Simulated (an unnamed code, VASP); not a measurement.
# NiS: VASP beside the unnamed code, part 2 of 2

Aim: how closely do two programs agree when they are given the same cell, functional and k mesh?  The cell comes out of the VASP series on this material, whose earlier steps may have relaxed, scaled or displaced it; both programs get it as it stands.

VASP 6.6.1 and the unnamed code.

So far: The starting structure; VASP: relaxation of cell and atoms, PBEsol.

## Step 3: unnamed code: relaxation of cell and atoms, PBEsol

Level of this step: the unnamed code beside VASP: Kohn-Sham DFT, plane waves, PBEsol (unnamed code).

The unnamed code runs on its default PAW (the set named soft_2) files.

The same cell, functional, mesh and smearing now go to the unnamed code, which takes its cutoff from its data sets.

Contents of input.yaml:

```yaml
crystal:
  lattice:
    - [3.40593609, 0.0, 0.0]
    - [-1.7029680451, 2.9496271777, 0.0]
    - [0.0, 0.0, 5.0763183624]
  atoms:
    - { symbol: Ni, position: [0.0, 0.0, 0.5], spin: 1.0 }
    - { symbol: Ni, position: [0.0, 0.0, 0.0], spin: -1.0 }
    - { symbol: S, position: [0.6666666667, 0.3333333333, 0.75] }
    - { symbol: S, position: [0.3333333333, 0.6666666667, 0.25] }
hamiltonian:
  xc: pbesol
  pseudopotentials: { kind: paw }
magnetization:
  spin_polarized: true
kpoints:
  mp_grid: { grid: [12, 12, 8] }
scf:
  occupations: { method: methfessel_paxton, width: 0.15 }
relax:
  f_tol: 0.01
  max_steps: 60
  cell: { stress_tol: 0.05 }
output:
  forces: true
  stress: true
  write_density: true
  write_potential: true
  elf: true
  volumetric_format: npy
```

The run is started by

```sh
dft run input.yaml --threads 4 --pin off --max-ram 9216MiB --backend cpu --events-out ev --progress --plain --runs-dir out
```

Numbers of over 12 decimals in the logs are rounded to 6 here.

What it wrote:

```text
Engine: dft, aarch64-unknown-linux-gnu
Pseudopotentials: kind: paw
Pseudopotential: Ni, paw, valence charge 18, recommended cutoff 420 eV (normal), Ni.paw
Pseudopotential: S, paw, valence charge 6, recommended cutoff 420 eV (normal), S.paw
Functional definition: PBEsol
  exchange = pbesol_x
  correlation = pbesol_c
Crystal: 4 atoms, lattice volume = 50.998 Å³
Basis set: ecut = 420 eV, 989 PW (Γ), exchange–correlation on 48×48×72 points (8 copies of the dense FFT grid, shifted against one another)
Bands: 30, of which v1, the nominal top of the filled ones, is band 24 counted from 1 (23 counted from 0)
Symmetry: 12 space group operations
Space group: P-3m1 (ITA 164), of the structure as read, at distance tolerance 3.7e-5 Å
Magnetic group: BNS 194.269 (UNI 1499), of the structure as read, at distance tolerance 3.7e-5 Å
k-points: 131 of 1152
Non-local potential: Ni, projectors of the file, l = 0: 3, l = 1: 2, l = 2: 3, l = 3: 1
Non-local potential: S, projectors of the file, l = 0: 2, l = 1: 2, l = 2: 2
PAW form: soft (Blöchl's): semilocal exchange-correlation on the pseudo side does not see the compensation charge
PAW frozen core: Ni, regenerated for the run's functional, and the local potential with it (the file was generated under x = pbe(κ = 0.804, μ = 0.219515), c = pbe(β = 0.066725))
PAW frozen core: S, regenerated for the run's functional, and the local potential with it (the file was generated under x = pbe(κ = 0.804, μ = 0.219515), c = pbe(β = 0.066725))
PAW one-centre angular grid: Ni, 590 points (default); XC on 64 Gauss nodes
PAW one-centre angular grid: S, 110 points (default); XC on 64 Gauss nodes
Initial density: superposition of atomic densities (chi_scale 0.1, normalization cell)
Starting moments: Σ|m| = 2 μB on 2 of 4 sites
Starting magnetic order: altermagnet, g-wave, bulk spin-momentum locking; spin-degenerate planes through Γ normal to [0 0 1], [1 -1 0], [1 2 0], [2 1 0] of the run's lattice
Initial wavefunctions: pseudopotential atomic-orbital guess
Functional: x = pbesol(κ = 0.804, μ = 0.123457), c = pbesol(β = 0.046)
iter 1 solved again at ethr=7.53e-4 eV; its pass at ethr=3.10e-3 eV (dr2=3.62e-1 eV) is discarded
SCF iter   1: F=—  HF=-13377.683504 eV  |F-HF|=—  |Δ(HF+E_count)|=         —  Δρ=3.10e-2 (↑3.10e-2 ↓3.10e-2)  dr2=3.65e-1  dr2_m=1.57e-1  M=0.000 μB ∫|m|=1.904 μB  β_m=0.30  ethr=7.53e-4  ⟨swp⟩=1.0  Hψ=40729  notcnv=0
Mixer restart at iter 1: flushing history
preconditioner: auto → Kerker (q_TF=auto, 2.701 Å⁻¹)  [metal: Δε(μ)=0.031 eV  Ē_g=8.550 eV  σ=0.150 eV  W_gap=0.11  n_scr=22 (ndim 8)  ℏωp=29.4 eV  f_vac=0.000  D(μ)=1.54/eV (n_scr^D=8)]
spin=Collinear: Kerker preconditioning applied to the charge; magnetization (m = ρ↑ − ρ↓) channel mixes plain (no charge-response kernel on spin).
SCF iter   2: F=—  HF=-13378.574464 eV  |F-HF|=—  |Δ(HF+E_count)|=   8.91e-1  Δρ=2.56e-2 (↑2.56e-2 ↓2.56e-2)  dr2=4.86e-1  dr2_m=8.48e-2  M=0.000 μB ∫|m|=1.771 μB  β_m=0.56  ethr=7.53e-4  ⟨swp⟩=1.8  Hψ=8148  notcnv=0
SCF iter   3: F=—  HF=-13380.165318 eV  |F-HF|=—  |Δ(HF+E_count)|=    1.59e0  Δρ=2.14e-2 (↑2.14e-2 ↓2.13e-2)  dr2=4.97e-1  dr2_m=9.48e-2  M=0.000 μB ∫|m|=1.592 μB  β_m=0.78  ethr=7.53e-4  ⟨swp⟩=2.0  Hψ=11818  notcnv=0
SCF iter   4: F=—  HF=-13381.256488 eV  |F-HF|=—  |Δ(HF+E_count)|=    1.09e0  Δρ=3.04e-2 (↑3.03e-2 ↓3.04e-2)  dr2=1.03e0  dr2_m=1.48e-1  M=-0.000 μB ∫|m|=1.191 μB  β_m=0.47  ethr=7.53e-4  ⟨swp⟩=2.0  Hψ=11140  notcnv=0  defer=266
SCF iter   5: F=—  HF=-13381.178559 eV  |F-HF|=—  |Δ(HF+E_count)|=   7.79e-2  Δρ=1.32e-2 (↑1.32e-2 ↓1.30e-2)  dr2=1.03e-1  dr2_m=3.26e-2  M=0.000 μB ∫|m|=1.061 μB  β_m=0.67  ethr=7.53e-4  ⟨swp⟩=2.4  Hψ=13567  notcnv=0  defer=266
SCF iter   6: F=—  HF=-13381.250894 eV  |F-HF|=—  |Δ(HF+E_count)|=         —  Δρ=1.74e-2 (↑1.39e-2 ↓1.74e-2)  dr2=1.50e-2  dr2_m=1.10e-1  M=-0.001 μB ∫|m|=0.419 μB  β_m=0.94  ethr=2.14e-4  ⟨swp⟩=2.3  Hψ=11815  notcnv=0  defer=256
Mixer restart at iter 6: flushing history
SCF iter   7: F=—  HF=-13381.287210 eV  |F-HF|=—  |Δ(HF+E_count)|=   3.63e-2  Δρ=1.87e-2 (↑1.87e-2 ↓1.17e-2)  dr2=1.94e-1  dr2_m=4.44e-2  M=0.002 μB ∫|m|=0.236 μB  β_m=0.97  ethr=3.12e-5  ⟨swp⟩=2.2  Hψ=15560  notcnv=0  defer=258
SCF iter   8: F=—  HF=-13381.447405 eV  |F-HF|=—  |Δ(HF+E_count)|=   1.60e-1  Δρ=2.91e-2 (↑2.46e-2 ↓2.91e-2)  dr2=8.46e-1  dr2_m=9.26e-3  M=-0.003 μB ∫|m|=0.158 μB  β_m=0.29  ethr=3.12e-5  ⟨swp⟩=4.0  Hψ=20782  notcnv=0  defer=251  recentre
SCF iter   9: F=—  HF=-13381.257081 eV  |F-HF|=—  |Δ(HF+E_count)|=   1.90e-1  Δρ=7.01e-3 (↑7.01e-3 ↓4.29e-3)  dr2=2.83e-3  dr2_m=1.48e-2  M=0.001 μB ∫|m|=0.155 μB  β_m=0.45  ethr=3.12e-5  ⟨swp⟩=3.4  Hψ=18508  notcnv=0  defer=249
SCF iter  10: F=—  HF=-13381.253021 eV  |F-HF|=—  |Δ(HF+E_count)|=   4.06e-3  Δρ=1.22e-3 (↑1.22e-3 ↓1.07e-3)  dr2=9.01e-4  dr2_m=4.53e-5  M=0.000 μB ∫|m|=0.013 μB  β_m=0.60  ethr=5.89e-6  ⟨swp⟩=2.0  Hψ=14659  notcnv=0  defer=247
SCF iter  11: F=—  HF=-13381.255668 eV  |F-HF|=—  |Δ(HF+E_count)|=   2.65e-3  Δρ=1.07e-3 (↑1.07e-3 ↓9.64e-4)  dr2=1.19e-3  dr2_m=5.06e-5  M=0.000 μB ∫|m|=0.017 μB  β_m=0.80  ethr=1.88e-6  ⟨swp⟩=2.1  Hψ=11279  notcnv=0  defer=247
[...]
SCF iter  20: F=—  HF=-13381.241749 eV  |F-HF|=—  |Δ(HF+E_count)|=   1.70e-9  S|Δr|=    0.00e0  Δρ=5.86e-6 (↑2.44e-6 ↓5.86e-6)  dr2=2.85e-8  dr2_m=1.52e-9  M=0.000 μB ∫|m|=0.000 μB  β_m=0.94  ethr=4.62e-11  ⟨swp⟩=6.7  Hψ=41439  notcnv=0
SCF iter  21: F=—  HF=-13381.241749 eV  |F-HF|=—  |Δ(HF+E_count)|=  6.00e-11  S|Δr|=    0.00e0  Δρ=1.93e-6 (↑8.80e-7 ↓1.93e-6)  dr2=3.03e-9  dr2_m=1.39e-10  M=-0.000 μB ∫|m|=0.000 μB  β_m=0.88  ethr=4.62e-11  ⟨swp⟩=6.0  Hψ=39642  notcnv=0
SCF iter  22: F=-13381.241749 eV  HF=-13381.241749 eV  |F-HF|=1.46e-9  |Δ(HF+E_count)|=  1.82e-12  S|Δr|=    0.00e0  Δρ=1.00e-6 (↑1.00e-6 ↓9.17e-7)  dr2=1.59e-9  dr2_m=5.07e-12  M=-0.000 μB ∫|m|=0.000 μB  ethr=6.32e-12  ⟨swp⟩=5.7  Hψ=35800  notcnv=0
WARN: the starting moments were not kept: the SCF closed with an absolute magnetisation of 6.8e-6 μB, where they sum to 2 μB in size (2 sites). That is at most 0.1 of that sum. Measured as dr2_m measures the in/out step, that magnetisation stands 5.5e-11 eV from none, at or under the dr2_threshold of 1.0e-7 eV: it is no larger than a step whose dr2_m would equal this threshold. The system may hold no moment; this SCF [...]
SCF 1 converged in 22 iterations: F = -13381.241749 eV  dr2 = 1.59e-9
  greatest PAW one-centre occupation: 1.001 electrons in one spin orbital (limit 2), on the Ni atom at site 1 (counted from 0), in its partial waves of l = 1
relax step   1: F+E_penalty+E_count = -13381.24174930 eV  Δ(F+E_penalty+E_count) = +0.000e0 eV  max|allowed force component| = 1.071e-5 eV/Å  Δτ_max = 0.0000 Å  P = -0.157 GPa  Ω = 50.998 Å³  (22 SCF iters, dr2 threshold 1.00e-7 eV, accepted)
[...]
relax step   2: F+E_penalty+E_count = -13381.24177469 eV  Δ(F+E_penalty+E_count) = -2.539e-5 eV  max|allowed force component| = 4.378e-6 eV/Å  Δτ_max = 0.0000 Å  P = -0.075 GPa  Ω = 50.972 Å³  energy of the carried Pulay correction = +5.781e-6 eV  (8 SCF iters, dr2 threshold 8.15e-8 eV, accepted)
[...]
relax step   3: F+E_penalty+E_count = -13381.24178603 eV  Δ(F+E_penalty+E_count) = -1.134e-5 eV  max|allowed force component| = 4.059e-6 eV/Å  Δτ_max = 0.0000 Å  P = +0.000 GPa  Ω = 50.948 Å³  energy of the carried Pulay correction = +1.110e-5 eV  (9 SCF iters, accepted)
[...]
relax step   4: F+E_penalty+E_count = -13381.24177573 eV  Δ(F+E_penalty+E_count) = +1.030e-5 eV  max|allowed force component| = 3.188e-6 eV/Å  Δτ_max = 0.0000 Å  P = +0.001 GPa  Ω = 50.948 Å³  stress off target by 1.67e-3 GPa  SCF on the basis re-selected at this cell (its energy is not comparable with the rows above)  (6 SCF iters)
basis re-selected at this cell: Δ(F+E_penalty+E_count) = +1.030e-5 eV, ΔP = +0.000 GPa vs the last step (what re-selecting the basis moved, of the pressure what is left beyond the Pulay correction that the steps carried, after the strain that the cell walked since its last selection, with what the two solves' SCF thresholds leave and, on support functions, any second-order correction that the steps lacked; it is no m [...]
SCF converged after 6 iterations
Stability not checked: this state was not tested for a lower state beside it, because cold or Methfessel-Paxton smearing, or corrected tetrahedra, fill the levels in a way that the test cannot read (fill_not_monotonic; see scf.lower_state_search)
Magnetization: -0.0000 μB (24.0000 up, 24.0000 down)
Absolute magnetization: 0.0000 μB (∫|ρ↑−ρ↓|, with the PAW one-centre terms)
Spin contamination: 0.0000 ħ² per cell (⟨S²⟩ above its minimum at these occupations)
Per-site moments (μB) at R_I (Å): [(4.614950266001697e-6, 0.965098), (-4.614414908527366e-6, 0.965098), (-4.185021175701405e-10, 0.965098), (-4.185021737141974e-10, 0.965098)]
Free energy (F): -13381.241776 eV
Harris-Foulkes:  -13381.241776 eV  (|F-HF|=1.46e-11)
Internal energy: -13381.240906 eV  (E = F + TS)
E sigma→0 (E₀):  -13381.241558 eV
Entropy (-TS):   -0.000870 eV (-0.217 meV/atom)
Fermi energy:    14.090563 eV
--- Per-component energies (eV) ---
  E_band       = -650.310881
  E_kinetic    = 784.216147
  E_local      = -8832.057472  (includes V_loc(G=0)·N_el)
  E_nonlocal   = 1341.204895
  E_hartree    = 3761.154999
  E_xc         = -362.325735
  E_vxc        = -395.054089  (∫ρ·V_xc dr)
  E_paw        = -4366.020287  (= ΣΔE_a)
  E_vpaw       = -1070.930991  (= ΣTr[D̂ρ^β])
  E_aug_tail   = 0.000943  (compensation charges beyond the density's cutoff)
  E_ewald      = -5707.932873
  E_core_change = 0.518476  (= ΣΔE_core)
  E_smearing   = -0.000870  (= −TS)
  E_closure    = 0.000000  (closes the sum)
  Σ components = -13381.241776   (vs F -13381.241776, Δ=0.00e0)
--- Forces (eV/Å), atoms counted from 1 ---
  atom   1  Ni     0.00000000     0.00000000     0.00000000
  atom   2  Ni     0.00000000    -0.00000000     0.00000000
  atom   3  S      0.00000000     0.00000000     0.00000319
  atom   4  S     -0.00000000    -0.00000000    -0.00000319
  max |Σ_I F_I| component: 1.85e-17 eV/Å
--- Stress (GPa, compression-positive) ---
        0.001675       0.000000      -0.000000
        0.000000       0.001675      -0.000000
       -0.000000      -0.000000      -0.001154
  P = ⅓ Tr σ = 0.0007 GPa (0.007 kbar)
--- Band table (eV; the first three rows and the last of 262) ---
  k-point 0 ↑: bands = [... 20 lower, 12.5825, 12.5825, 13.4517, 13.8485, 15.7280, 15.7280, 17.3053, 18.8961, ... 2 higher]
  k-point 1 ↑: bands = [... 20 lower, 12.9121, 12.9121, 13.1590, 13.6950, 15.6685, 15.6685, 17.4935, 19.1610, ... 2 higher]
  k-point 2 ↑: bands = [... 20 lower, 12.5687, 13.3160, 13.5323, 13.5323, 15.4856, 15.4856, 17.9884, 19.6745, ... 2 higher]
  k-point 130 ↓: bands = [... 20 lower, 12.5995, 12.5995, 12.7824, 12.7824, 15.6155, 15.6155, 19.8160, 19.8160, ... 2 higher]
--- Relaxed structure (3 steps of the walk, 3 accepted, 1 SCFs on fresh bases) ---
  F+E_penalty+E_count = -13381.24177573 eV   max|allowed force component| = 3.188e-6 eV/Å   (the final SCF, on the basis selected at the relaxed cell)
  cell:  # Å, volume = 50.9476 Å³
    - [3.405106, 5.7720914999679054e-11, 0]
    - [-1.702553, 2.948909, 0]
    - [0, 0, 5.073783]
  atoms:
    - { symbol: Ni, position: [0, 0, 0.5] }
    - { symbol: Ni, position: [0, 0, 0] }
    - { symbol: S, position: [0.666667, 0.333333, 0.750000] }
    - { symbol: S, position: [0.333333, 0.666667, 0.250000] }
```

The job ended after 37 s (4 threads of Arm Neoverse V2, shared host; peak memory 0.59 GiB).

## Step 4: Differences

Known differences besides the PAW data sets themselves: both relaxations stop at a tolerance, which leaves soft axes loose, and VASP keeps its plane-wave basis; the data sets hold 48 valence electrons in the unnamed code (default PAW (the set named soft_2) files) and 32 in VASP; the cutoff is 420 eV in the unnamed code and 450 eV in VASP; the unnamed code makes its cores anew for this functional, VASP keeps those of its PBE data sets; VASP leaves aspherical gradient terms in its spheres out (LASPH is not set), the unnamed code keeps them; the unnamed code adds a Pulay correction to the stress that steers its cell, VASP none. Total energies have different zeros and are not compared.

Compared:

| quantity | unnamed code | VASP | difference |
| --- | --- | --- | --- |
| volume (Å³) | 50.95 | 50.94 | +0.02 % |
| edge a after relaxation, in the typed setting (Å) | 3.405 | 3.405 | +0.01 % |
| edge c after relaxation, in the typed setting (Å) | 5.074 | 5.074 | +0.00 % |

The walks stopped with 0.00 GPa left in the unnamed code and 0.00 GPa in VASP; each walk ends within a tolerance, so the volume difference is uncertain by about these residues over the bulk modulus, most in soft cells.

## Step 5: VASP: relaxation of cell and atoms, LDA, DFT+U

The relaxed volume is the usual yardstick between codes: its relative difference is about their pressure difference at one cell divided by the bulk modulus. The cell compared in this pair holds 51.63 Å³, against 51.00 Å³ for the pair before.

Contents of INCAR:

```
SYSTEM = NiS
PREC = Accurate
ENCUT = 450
EDIFF = 1E-06
NELM = 100
ISMEAR = 1
SIGMA = 0.15
LREAL = .FALSE.
ALGO = Normal
GGA = CA
NBANDS = 24
ISPIN = 2
MAGMOM = 1 -1 0 0
LDAU = .TRUE.
LDAUTYPE = 2
LDAUL = 2 -1
LDAUU = 6.2 0
LDAUJ = 0 0
LDAUPRINT = 1
LASPH = .TRUE.
LMAXMIX = 4
LORBIT = 11
LWAVE = .FALSE.
LCHARG = .FALSE.
KPAR = 4
IBRION = 2
NSW = 50
ISIF = 3
EDIFFG = -0.004
```

Contents of POSCAR:

```
NiS
1.0
    3.3781486558      0.0000000000      0.0000000000
   -1.6890743279      2.9255625537      0.0000000000
    0.0000000000      0.0000000000      5.2245471219
Ni S
2 2
Direct
    0.0000000000      0.0000000000      0.5000000000
    0.0000000000      0.0000000000      0.0000000000
    0.6666666667      0.3333333333      0.7500000000
    0.3333333333      0.6666666667      0.2500000000
```

Contents of KPOINTS:

```
Automatic mesh
0
Gamma
12 12 8
0 0 0
```

PAW data sets: Ni and S (LDA family, release 64).

The run is started by

```sh
mpirun -np 4 vasp_std
```

What it wrote:

```text
[banner, memory and clock lines left out]
running    4 mpi-ranks, on    1 nodes
[...]
LDA part: xc-table for (Slater(with rela. corr.)+CA(PZ))
 , standard interpolation
 POSCAR, INCAR and KPOINTS ok, starting setup
[...]
entering main loop
       N       E                     dE             d eps       ncg     rms          rms(c)
DAV:   1     0.202614756596E+03    0.20261E+03   -0.13270E+04  9224   0.142E+03
DAV:   2     0.250499151994E+00   -0.20236E+03   -0.18957E+03  9672   0.301E+02
DAV:   3    -0.169844883720E+02   -0.17235E+02   -0.16693E+02 11184   0.103E+02
DAV:   4    -0.174091988636E+02   -0.42471E+00   -0.42388E+00 10848   0.161E+01
[...]
DAV:  15    -0.181060884275E+02   -0.19056E-04   -0.94156E-05 13328   0.329E-01    0.270E-02
DAV:  16    -0.181060944046E+02   -0.59771E-05   -0.43828E-05 10680   0.737E-02    0.146E-02
DAV:  17    -0.181060945704E+02   -0.16582E-06   -0.22374E-06  9008   0.436E-02
   1 F= -.18106095E+02 E0= -.18106368E+02  d E =-.181061E+02  mag=    -0.0000
[... from here on, the cycles between the ionic steps are left out ...]
   2 F= -.18106163E+02 E0= -.18106436E+02  d E =-.683248E-04  mag=    -0.0000
   3 F= -.18106164E+02 E0= -.18106438E+02  d E =-.695438E-04  mag=     0.0000
   4 F= -.18106153E+02 E0= -.18106427E+02  d E =-.587585E-04  mag=     0.0000
   5 F= -.18106160E+02 E0= -.18106434E+02  d E =-.655701E-04  mag=     0.0000
   6 F= -.18106163E+02 E0= -.18106436E+02  d E =-.679784E-04  mag=     0.0000
   7 F= -.18106163E+02 E0= -.18106437E+02  d E =-.686903E-04  mag=     0.0000
[...]
reached required accuracy - stopping structural energy minimisation
```

Hardware: 4 MPI ranks of AMD EPYC 7R43 (Zen 3), shared host.

Parts of OUTCAR (step 5):

```text
  Total        0.0123853      0.0123853     -0.0001906      0.0000000      0.0000000      0.0000000
  in kB        0.3849627      0.3849627     -0.0059249      0.0000000      0.0000000      0.0000000
  external PRESSURE =       0.2546668 kB  Pullay stress =       0.0000000 kB

 POSITION                                       TOTAL-FORCE (eV/Angst)
 -----------------------------------------------------------------------------------
      0.00000      0.00000      2.61061         0.000000      0.000000     -0.000000
      0.00000      0.00000      0.00000         0.000000      0.000000     -0.000000
      1.68818      0.97467      3.91591        -0.000000      0.000000     -0.000000
     -0.00000      1.94934      1.30530        -0.000000     -0.000000      0.000000
 -----------------------------------------------------------------------------------
    total drift:                               -0.000000      0.000000      0.000000

  FREE ENERGIE OF THE ION-ELECTRON SYSTEM (eV)
  ---------------------------------------------------
  free  energy   TOTEN  =       -18.1061632607 eV

  energy  without entropy=      -18.1069843607  energy(sigma->0) =      -18.10643696

 magnetization (x)
# of ion       s       p       d       tot
------------------------------------------
    1       -0.007  -0.017   1.248   1.224
    2        0.007   0.017  -1.248  -1.224
    3        0.000   0.000   0.000   0.000
    4        0.000   0.000   0.000   0.000
--------------------------------------------------
tot          0.000  -0.000  -0.000  -0.000

[... 2 parts as in an earlier step ...]

[... 2 further parts left out ...]
[key lines of the parts left out:]
E-fermi :   8.6775
```

## Step 6: unnamed code: relaxation of cell and atoms, LDA, DFT+U

The same cell, functional (in two slightly different forms), mesh and smearing now go to the unnamed code, which takes its cutoff from its data sets.

The cell comes out of the VASP series on this material, whose earlier steps may have relaxed, scaled or displaced it; both programs get it as it stands.

input.yaml, the sections that differ from step 3:

```yaml
crystal:
  lattice:
    - [3.3781486558, 0.0, 0.0]
    - [-1.6890743279, 2.9255625537, 0.0]
    - [0.0, 0.0, 5.2245471219]
  atoms:
    - { symbol: Ni, position: [0.0, 0.0, 0.5], spin: 1.0 }
    - { symbol: Ni, position: [0.0, 0.0, 0.0], spin: -1.0 }
    - { symbol: S, position: [0.6666666667, 0.3333333333, 0.75] }
    - { symbol: S, position: [0.3333333333, 0.6666666667, 0.25] }
hamiltonian:
  xc: lda
  pseudopotentials: { kind: paw }
  hubbard: { sites: [{ species: Ni, l: d, u_eff: 6.2 }] }
output:
  forces: true
  stress: true
# magnetization, kpoints, scf, relax: as in step 3
```

The run is started by

```sh
dft run input.yaml --threads 4 --pin off --max-ram 9216MiB --backend cpu --events-out ev --progress --plain --runs-dir out
```

What it wrote:

```text
Ni: projections on atomic orbitals take those of the free atom [Ne] 3s2 3p6 3d8 4s2, of charge +0.00 (hamiltonian.pseudopotentials.projection_atoms); the dataset's partial waves leave at most 1.6e-6 of an orbital's norm unspanned inside its sphere
[...]
--- Relaxed structure (5 steps of the walk, 5 accepted, 1 SCFs on fresh bases) ---
[...]
cell:  # Å, volume = 54.0400 Å³
    - [3.426321, 0, 0.0]
    - [-1.713160, 2.967281, 0]
    - [0.0, 0, 5.315310]
  atoms:
    - { symbol: Ni, position: [0, 0, 0.5] }
    - { symbol: Ni, position: [0, 0, 0] }
    - { symbol: S, position: [0.666667, 0.333333, 0.750000] }
    - { symbol: S, position: [0.333333, 0.666667, 0.250000] }
[key lines of the parts left out:]
SCF converged after 9 iterations
Magnetization: 0.0000 μB (24.0000 up, 24.0000 down)
Free energy (F): -13282.520869 eV
Fermi energy:    12.709472 eV
P = ⅓ Tr σ = 0.0135 GPa (0.135 kbar)
```

Wall time 71 s (4 threads); peak memory 0.79 GiB; 4.5 min of CPU time.

## Step 7: Differences

What differs besides the data sets and the points named for the pairs above, as far as they apply: U acts on the PAW sphere in VASP and on atomic orbitals in the unnamed code, so only states and trends compare; the two LDA forms differ slightly; the unnamed code makes its cores anew for this functional, VASP keeps those of its LDA data sets; site moments are counted in spheres of each program's own size. Total energies have different zeros and are not compared.

Both answers:

| quantity | unnamed code | VASP | difference |
| --- | --- | --- | --- |
| volume (Å³) | 54.04 | 51.55 | +4.84 % |
| edge a after relaxation, in the typed setting (Å) | 3.426 | 3.376 | +1.48 % |
| edge c after relaxation, in the typed setting (Å) | 5.315 | 5.221 | +1.80 % |
| moment on Ni1 (μB) | 1.22 | 1.22 | 0.00 |
| moment on Ni2 (μB) | -1.22 | -1.22 | 0.00 |

The walks stopped with 0.01 GPa left in the unnamed code and 0.03 GPa in VASP; each walk ends within a tolerance, so the volume difference is uncertain by about these residues over the bulk modulus, most in soft cells.

## Step 8: What came out

| Quantity | Value |
| --- | --- |
| difference in volume (relaxation of cell and atoms, PBEsol) | 0.019 % |
| difference in moment on Ni1 (relaxation of cell and atoms, LDA, DFT+U) | -0.0040 μB |
| difference in volume (relaxation of cell and atoms, LDA, DFT+U) | +4.8 % |

The difference in volume is 0.019 % (relaxation of cell and atoms, PBEsol), within the 1.2 % picked in this series as the mark of a large difference, as far as the stopping tolerances let one tell. Among the rows given in per cent, the largest difference of the relaxation of cell and atoms, LDA, DFT+U pair is in volume, +4.8 %. How closely two codes agree says nothing of how well the functional describes the real material.

[Lines on the potential files, build, host, timing and source positions are cut from VASP's logs without a mark.]

[Logs are printed without paths, hosts, clocks, repeated set-up lines and the standing remarks that a program may print on its own settings, such as how far it seeks lower states.]

[Hosts, paths, dates, database ids (printed as entryN), source tags and the programs' standing remarks are cut or masked in the printed files.]
